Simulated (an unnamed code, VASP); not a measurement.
## Cross-check of FeI2 between VASP and the unnamed code

Wanted: the spread between two codes on one cell, functional and k mesh.

Main program and level: unnamed code; plane waves, with VASP 6.6.1 beside it; single point at LDA, DFT+U.

The database entry behind the starting cell has ideal inner coordinates that were not refined, so it need not match the best structure at ambient conditions.

## Step 1: The structure

The structure is trigonal, space group P-3m1 (No. 164). The conventional cell has a = 4.040 Å, b = 4.040 Å, c = 6.750 Å, α = 90.00°, β = 90.00°, γ = 120.00°. Nearest to Fe lie 6 I at 2.88 Å. Nearest to I lie 3 Fe at 2.88 Å. Farther neighbours and most contacts between anions are not listed.

## Step 2: VASP: single point, LDA, DFT+U

A single point gives forces, pressure and levels at one fixed geometry, so differences don't come from the geometry; what else differs is listed under the comparison.

Lines of VASP's logs that name or quote its potential files are left out.

Input file INCAR:

```
SYSTEM = FeI2
PREC = Accurate
ENCUT = 400
EDIFF = 1E-06
NELM = 100
ISMEAR = -1
SIGMA = 0.05
LREAL = .FALSE.
ALGO = Normal
GGA = CA
NBANDS = 31
ISPIN = 2
MAGMOM = 3 -3 0 0 0 0
LDAU = .TRUE.
LDAUTYPE = 2
LDAUL = 2 -1
LDAUU = 4 0
LDAUJ = 0 0
LDAUPRINT = 1
LASPH = .TRUE.
LMAXMIX = 4
LORBIT = 11
LWAVE = .FALSE.
LCHARG = .FALSE.
KPAR = 4
ISIF = 2
```

Input file POSCAR:

```
FeI2
1.0
    8.0800000000      0.0000000000      0.0000000000
    2.0200000000      3.4987426313      0.0000000000
    0.0000000000      0.0000000000      6.7500000000
Fe I
2 4
Direct
    0.0000000000      0.0000000000      0.0000000000
    0.5000000000      0.0000000000      0.0000000000
    0.8333333333      0.6666666667      0.2500000000
    0.3333333333      0.6666666667      0.2500000000
    0.1666666667      0.3333333333      0.7500000000
    0.6666666667      0.3333333333      0.7500000000
```

Input file KPOINTS:

```
Automatic mesh
0
Gamma
6 6 4
0 0 0
```

PAW data sets: Fe and I (PBE family, release 64).

Launch:

```console
$ mpirun -np 4 vasp_std
```

Numbers of over 12 decimals in the logs are rounded to 6 here.

Log:

```text
[banner, memory and clock lines left out]
running    4 mpi-ranks, on    1 nodes
 distrk:  each k-point on    1 cores,    4 groups
 distr:  one band on    1 cores,    1 groups

 POSCAR found type information on POSCAR FeI
 POSCAR found :  2 types and       6 ions
|                                                                             |
|               ----> ADVICE to this user running VASP <----                  |
|                                                                             |
|     You enforced a specific xc type in the INCAR file but a different       |
|     [... a line on the potential file left out ...]
|     I HOPE YOU KNOW WHAT YOU ARE DOING!                                     |
|                                                                             |

 LDA part: xc-table for (Slater(with rela. corr.)+CA(PZ))
 , standard interpolation
 POSCAR, INCAR and KPOINTS ok, starting setup
 FFT: planning ... GRIDC
 FFT: planning ... GRID_SOFT
 FFT: planning ... GRID
 WAVECAR not read
 entering main loop
       N       E                     dE             d eps       ncg     rms          rms(c)
DAV:   1     0.290073496834E+03    0.29007E+03   -0.14440E+04  6944   0.101E+03
DAV:   2     0.137923008332E+02   -0.27628E+03   -0.26424E+03  6993   0.247E+02
DAV:   3    -0.208024448994E+02   -0.34595E+02   -0.33255E+02  9263   0.969E+01
DAV:   4    -0.222959729174E+02   -0.14935E+01   -0.14884E+01  9186   0.233E+01
DAV:   5    -0.223381261533E+02   -0.42153E-01   -0.42125E-01  8932   0.412E+00    0.185E+01
DAV:   6    -0.211733673858E+02    0.11648E+01   -0.29511E+01  8929   0.973E+01    0.216E+01
DAV:   7    -0.221587332606E+02   -0.98537E+00   -0.72558E+00  8968   0.271E+01    0.876E+00
DAV:   8    -0.226124026592E+02   -0.45367E+00   -0.68724E-01  9862   0.926E+00    0.509E+00
DAV:   9    -0.227850533998E+02   -0.17265E+00   -0.17463E-01  9209   0.486E+00    0.166E+00
DAV:  10    -0.228121203216E+02   -0.27067E-01   -0.48561E-02  8948   0.191E+00    0.627E-01
DAV:  11    -0.228123018741E+02   -0.18155E-03   -0.11174E-02  9094   0.161E+00    0.345E-01
DAV:  12    -0.228137763559E+02   -0.14745E-02   -0.33218E-03 10020   0.535E-01    0.191E-01
DAV:  13    -0.228140530836E+02   -0.27673E-03   -0.12227E-03  9674   0.483E-01    0.876E-02
DAV:  14    -0.228141846262E+02   -0.13154E-03   -0.37407E-04 11279   0.140E-01    0.568E-02
[...]
DAV:  30    -0.228169827001E+02   -0.26368E-03   -0.89363E-03 10900   0.585E-01    0.652E-02
DAV:  31    -0.228168459864E+02    0.13671E-03   -0.32596E-03 11369   0.373E-01    0.583E-02
DAV:  32    -0.228165233456E+02    0.32264E-03   -0.82916E-03 11795   0.563E-01    0.646E-02
DAV:  33    -0.228152389285E+02    0.12844E-02   -0.65750E-02 10967   0.157E+00    0.121E-01
DAV:  34    -0.228143766887E+02    0.86224E-03   -0.37736E-02 11524   0.113E+00    0.149E-01
DAV:  35    -0.228148759096E+02   -0.49922E-03   -0.41062E-03 11256   0.442E-01    0.119E-01
DAV:  36    -0.228148331375E+02    0.42772E-04   -0.12235E-04  9926   0.759E-02    0.122E-01
DAV:  37    -0.228148329260E+02    0.21146E-06   -0.22451E-06  7538   0.866E-03
   1 F= -.22814833E+02 E0= -.22814833E+02  d E =-.999974E-08  mag=    -0.0000
```

Parts of OUTCAR (step 2):

```text
ion  position               nearest neighbor table
   1  0.000  0.000  0.000-   4 2.88   6 2.88   5 2.88   3 2.88   3 2.88   5 2.88
   2  0.500  0.000  0.000-   3 2.88   5 2.88   4 2.88   6 2.88   4 2.88   6 2.88
   3  0.833  0.667  0.250-   2 2.88   1 2.88   1 2.88
   4  0.333  0.667  0.250-   1 2.88   2 2.88   2 2.88
   5  0.167  0.333  0.750-   2 2.88   1 2.88   1 2.88
   6  0.667  0.333  0.750-   1 2.88   2 2.88   2 2.88

  LATTYP: Found a simple orthorhombic cell.
 ALAT       =     4.0400000000
 B/A-ratio  =     1.6707920792
 C/A-ratio  =     1.7320508076

 Subroutine GETGRP returns: Found  4 space group operations
 (whereof  4 operations were pure point group operations)

The static configuration has the point symmetry C_2h.

 Found     56 irreducible k-points:

   k-points           NKPTS =     56   k-points in BZ     NKDIM =     56   number of bands    NBANDS=     31

   dimension x,y,z NGX =    54 NGY =   28 NGZ =   48
   dimension x,y,z NGXF=   108 NGYF=   56 NGZF=   96

   ENCUT  =  400.0 eV  29.40 Ry    5.42 a.u.  13.18  6.59 11.01*2*pi/ulx,y,z

   NELECT =      44.0000    total number of electrons

 k-points in reciprocal lattice and weights: Automatic mesh
   0.00000000  0.00000000  0.00000000       0.007
   0.16666667  0.00000000  0.00000000       0.014
   0.33333333 -0.00000000  0.00000000       0.014
   0.50000000  0.00000000  0.00000000       0.007
   0.00000000  0.16666667  0.00000000       0.028
   0.16666667  0.16666667  0.00000000       0.014
   0.50000000  0.16666667  0.00000000       0.028
  -0.33333333  0.16666667  0.00000000       0.014
   0.00000000  0.33333333  0.00000000       0.028
[...]
0.33333333  0.50000000  0.50000000       0.014
   0.50000000  0.50000000  0.50000000       0.007

atom =   1  type =  1  l = 2

 onsite density matrix

spin component  1

  0.9605  0.0013  0.0036 -0.0120  0.0010
  0.0013  0.9680 -0.0008 -0.0014 -0.0105
  0.0036 -0.0008  0.9508  0.0014 -0.0021
 -0.0120 -0.0014  0.0014  0.9696  0.0013
  0.0010 -0.0105 -0.0021  0.0013  0.9617

spin component  2

  0.4639 -0.1361 -0.2533  0.1957 -0.2411
 -0.1361  0.1532  0.0917 -0.1096  0.0386
 -0.2533  0.0917  0.1771 -0.1587  0.1462
  0.1957 -0.1096 -0.1587  0.2798 -0.1361
 -0.2411  0.0386  0.1462 -0.1361  0.1855

 occupancies and eigenvectors

  o =  0.0197  v =  0.0000  0.0000  0.0000  0.0000  0.0000  0.3077 -0.1072  0.9098  0.1857 -0.1776      0.0000  0.0000  0.0000  0.0000  0.0000  0.0000  0.0000  0.0000  0.0000  0.0000
  o =  0.0226  v =  0.0000  0.0000  0.0000  0.0000  0.0000 -0.4300 -0.4420 -0.0000 -0.2552 -0.7447      0.0000  0.0000  0.0000  0.0000  0.0000  0.0000  0.0000  0.0000  0.0000  0.0000
[...]
o =  0.0226  v = -0.4300 -0.4420 -0.0000 -0.2552 -0.7447  0.0000  0.0000  0.0000  0.0000  0.0000      0.0000  0.0000  0.0000  0.0000  0.0000  0.0000  0.0000  0.0000  0.0000  0.0000
  o =  0.1136  v =  0.2552 -0.7447  0.0000 -0.4300  0.4420  0.0000  0.0000  0.0000  0.0000  0.0000      0.0000  0.0000  0.0000  0.0000  0.0000  0.0000  0.0000  0.0000  0.0000  0.0000
  o =  0.1695  v =  0.4598  0.4237 -0.0077 -0.7338 -0.2655  0.0000  0.0000  0.0000  0.0000  0.0000      0.0000  0.0000  0.0000  0.0000  0.0000  0.0000  0.0000  0.0000  0.0000  0.0000
  o =  0.9340  v = -0.6663  0.2429  0.4149 -0.4207  0.3847  0.0000  0.0000  0.0000  0.0000  0.0000      0.0000  0.0000  0.0000  0.0000  0.0000  0.0000  0.0000  0.0000  0.0000  0.0000
  o =  0.9468  v =  0.0000  0.0000  0.0000  0.0000  0.0000 -0.5007  0.1802  0.7319 -0.3122  0.2891      0.0000  0.0000  0.0000  0.0000  0.0000  0.0000  0.0000  0.0000  0.0000  0.0000
  o =  0.9547  v =  0.0000  0.0000  0.0000  0.0000  0.0000 -0.3940 -0.5332  0.0000 -0.3078 -0.6824      0.0000  0.0000  0.0000  0.0000  0.0000  0.0000  0.0000  0.0000  0.0000  0.0000
  o =  0.9554  v =  0.0000  0.0000  0.0000  0.0000  0.0000  0.5145 -0.2144  0.6805  0.3714 -0.2970      0.0000  0.0000  0.0000  0.0000  0.0000  0.0000  0.0000  0.0000  0.0000  0.0000
  o =  0.9747  v =  0.0000  0.0000  0.0000  0.0000  0.0000  0.3078 -0.6824  0.0000 -0.3940  0.5332      0.0000  0.0000  0.0000  0.0000  0.0000  0.0000  0.0000  0.0000  0.0000  0.0000
  o =  0.9790  v =  0.0000  0.0000  0.0000  0.0000  0.0000 -0.4843 -0.4142 -0.0338  0.7173  0.2796      0.0000  0.0000  0.0000  0.0000  0.0000  0.0000  0.0000  0.0000  0.0000  0.0000

 average (electrostatic) potential at core
       1 -46.0014       2 -46.0014       3 -91.8476       4 -91.8476       5 -91.8476
       6 -91.8476

 E-fermi :   3.8936

 spin component 1
 k-point     1 :       0.0000    0.0000    0.0000
  band No.  band energies     occupation
    ...
     18       2.6430      1.00000
     19       2.6989      1.00000
     20       2.7852      1.00000
     21       2.8220      1.00000
     22       2.8674      1.00000
     23       5.0120      0.00000
     24       5.0865      0.00000
     25       5.1627      0.00000
     26       6.0295      0.00000
     27       6.3143      0.00000
    ...

 k-point     2 :       0.1667    0.0000    0.0000
  band No.  band energies     occupation
    ...
     18       2.2669      1.00000
     19       2.5675      1.00000
     20       2.6143      1.00000
     21       2.7261      1.00000
     22       2.9994      1.00000
     23       5.0360      0.00000
     24       5.0922      0.00000
     25       5.1618      0.00000
     26       6.0260      0.00000
     27       6.5287      0.00000
    ...

 k-point     3 :       0.3333   -0.0000    0.0000
  band No.  band energies     occupation
    ...
     18       2.0026      1.00000
     19       2.3560      1.00000
     20       2.3696      1.00000
     21       2.7351      1.00000
     22       3.0710      1.00000
     23       5.0187      0.00000
     24       5.1589      0.00000
     25       5.1671      0.00000
     26       6.0214      0.00000
     27       6.8686      0.00000
    ...

 k-point     4 :       0.5000    0.0000    0.0000
  band No.  band energies     occupation
    ...
     18       1.9997      1.00000
     19       2.2461      1.00000
     20       2.3639      1.00000
     21       2.7454      1.00000
     22       3.0892      1.00000
     23       5.0108      0.00000
     24       5.1569      0.00000
     25       5.2048      0.00000
     26       6.0203      0.00000
     27       7.1956      0.00000
    ...

 k-point     5 :       0.0000    0.1667    0.0000
  band No.  band energies     occupation
    ...
     18       2.0056      1.00000
     19       2.1353      1.00000
     20       2.3992      1.00000
     21       2.6457      1.00000
     22       2.8474      1.00000
     23       4.9670      0.00000
     24       5.1100      0.00000
     25       5.1337      0.00000
     26       5.8913      0.00000
     27       6.6973      0.00000
    ...

 k-point     6 :       0.1667    0.1667    0.0000
  band No.  band energies     occupation
    ...
     18       1.9466      1.00000
     19       2.3031      1.00000
     20       2.4972      1.00000
     21       2.5734      1.00000
     22       2.7950      1.00000
     23       4.9766      0.00000
     24       5.0667      0.00000
     25       5.1323      0.00000
     26       5.8904      0.00000
     27       6.5892      0.00000
    ...

  Total       -3.7327017     -3.2249737     -4.7997154      0.4397053      0.1361605     -0.2358602
  in kB      -31.3405584    -27.0775660    -40.2994329      3.6918598      1.1432329     -1.9803325
  external PRESSURE =     -32.9058524 kB  Pullay stress =       0.0000000 kB

  energy-cutoff  :      400.00
  volume of cell :      190.82
      direct lattice vectors                 reciprocal lattice vectors
     8.080000000  0.000000000  0.000000000     0.123762376 -0.071454241  0.000000000
     2.020000000  3.498742631  0.000000000     0.000000000  0.285816965  0.000000000
     0.000000000  0.000000000  6.750000000     0.000000000  0.000000000  0.148148148

 POSITION                                       TOTAL-FORCE (eV/Angst)
 -----------------------------------------------------------------------------------
      0.00000      0.00000      0.00000         0.000000     -0.000000     -0.000000
      4.04000      0.00000      0.00000         0.000000     -0.000000     -0.000000
      8.08000      2.33250      1.68750        -0.017754      0.010251     -0.659250
      4.04000      2.33250      1.68750        -0.017754      0.010251     -0.659250
      2.02000      1.16625      5.06250         0.017754     -0.010251      0.659250
      6.06000      1.16625      5.06250         0.017754     -0.010251      0.659250
 -----------------------------------------------------------------------------------
    total drift:                                0.000000      0.000000      0.000000

  FREE ENERGIE OF THE ION-ELECTRON SYSTEM (eV)
  ---------------------------------------------------
  free  energy   TOTEN  =       -22.8148329260 eV

  energy  without entropy=      -22.8148329160  energy(sigma->0) =      -22.81483292

 total charge
# of ion       s       p       d       tot
------------------------------------------
    1        0.295   0.263   6.054   6.612
    2        0.295   0.263   6.054   6.612
    3        1.514   2.750   0.019   4.283
    4        1.514   2.750   0.019   4.283
    5        1.514   2.750   0.019   4.283
    6        1.514   2.750   0.019   4.283
--------------------------------------------------
tot          6.647  11.525  12.183  30.354

 magnetization (x)
# of ion       s       p       d       tot
------------------------------------------
    1        0.021   0.016   3.548   3.585
    2       -0.021  -0.016  -3.548  -3.585
    3        0.001   0.010   0.000   0.011
    4       -0.001  -0.010  -0.000  -0.011
    5        0.001   0.010   0.000   0.011
    6       -0.001  -0.010  -0.000  -0.011
--------------------------------------------------
tot          0.000   0.000   0.000   0.000

[... 1 further part left out ...]
```

The magnetic state follows from one typed start and may not be the lowest. At this level the cell is under a tension of 3.3 GPa, so at these settings it is away from equilibrium.

(Part 1 of 2 ends here.)

[Lines on the potential files, build, host, timing and source positions are cut from VASP's logs without a mark.]

[Logs are printed without paths, hosts, clocks, repeated set-up lines and the standing remarks that a program may print on its own settings, such as how far it seeks lower states.]

[Hosts, paths, dates, database ids (printed as entryN), source tags and the programs' standing remarks are cut or masked in the printed files.]
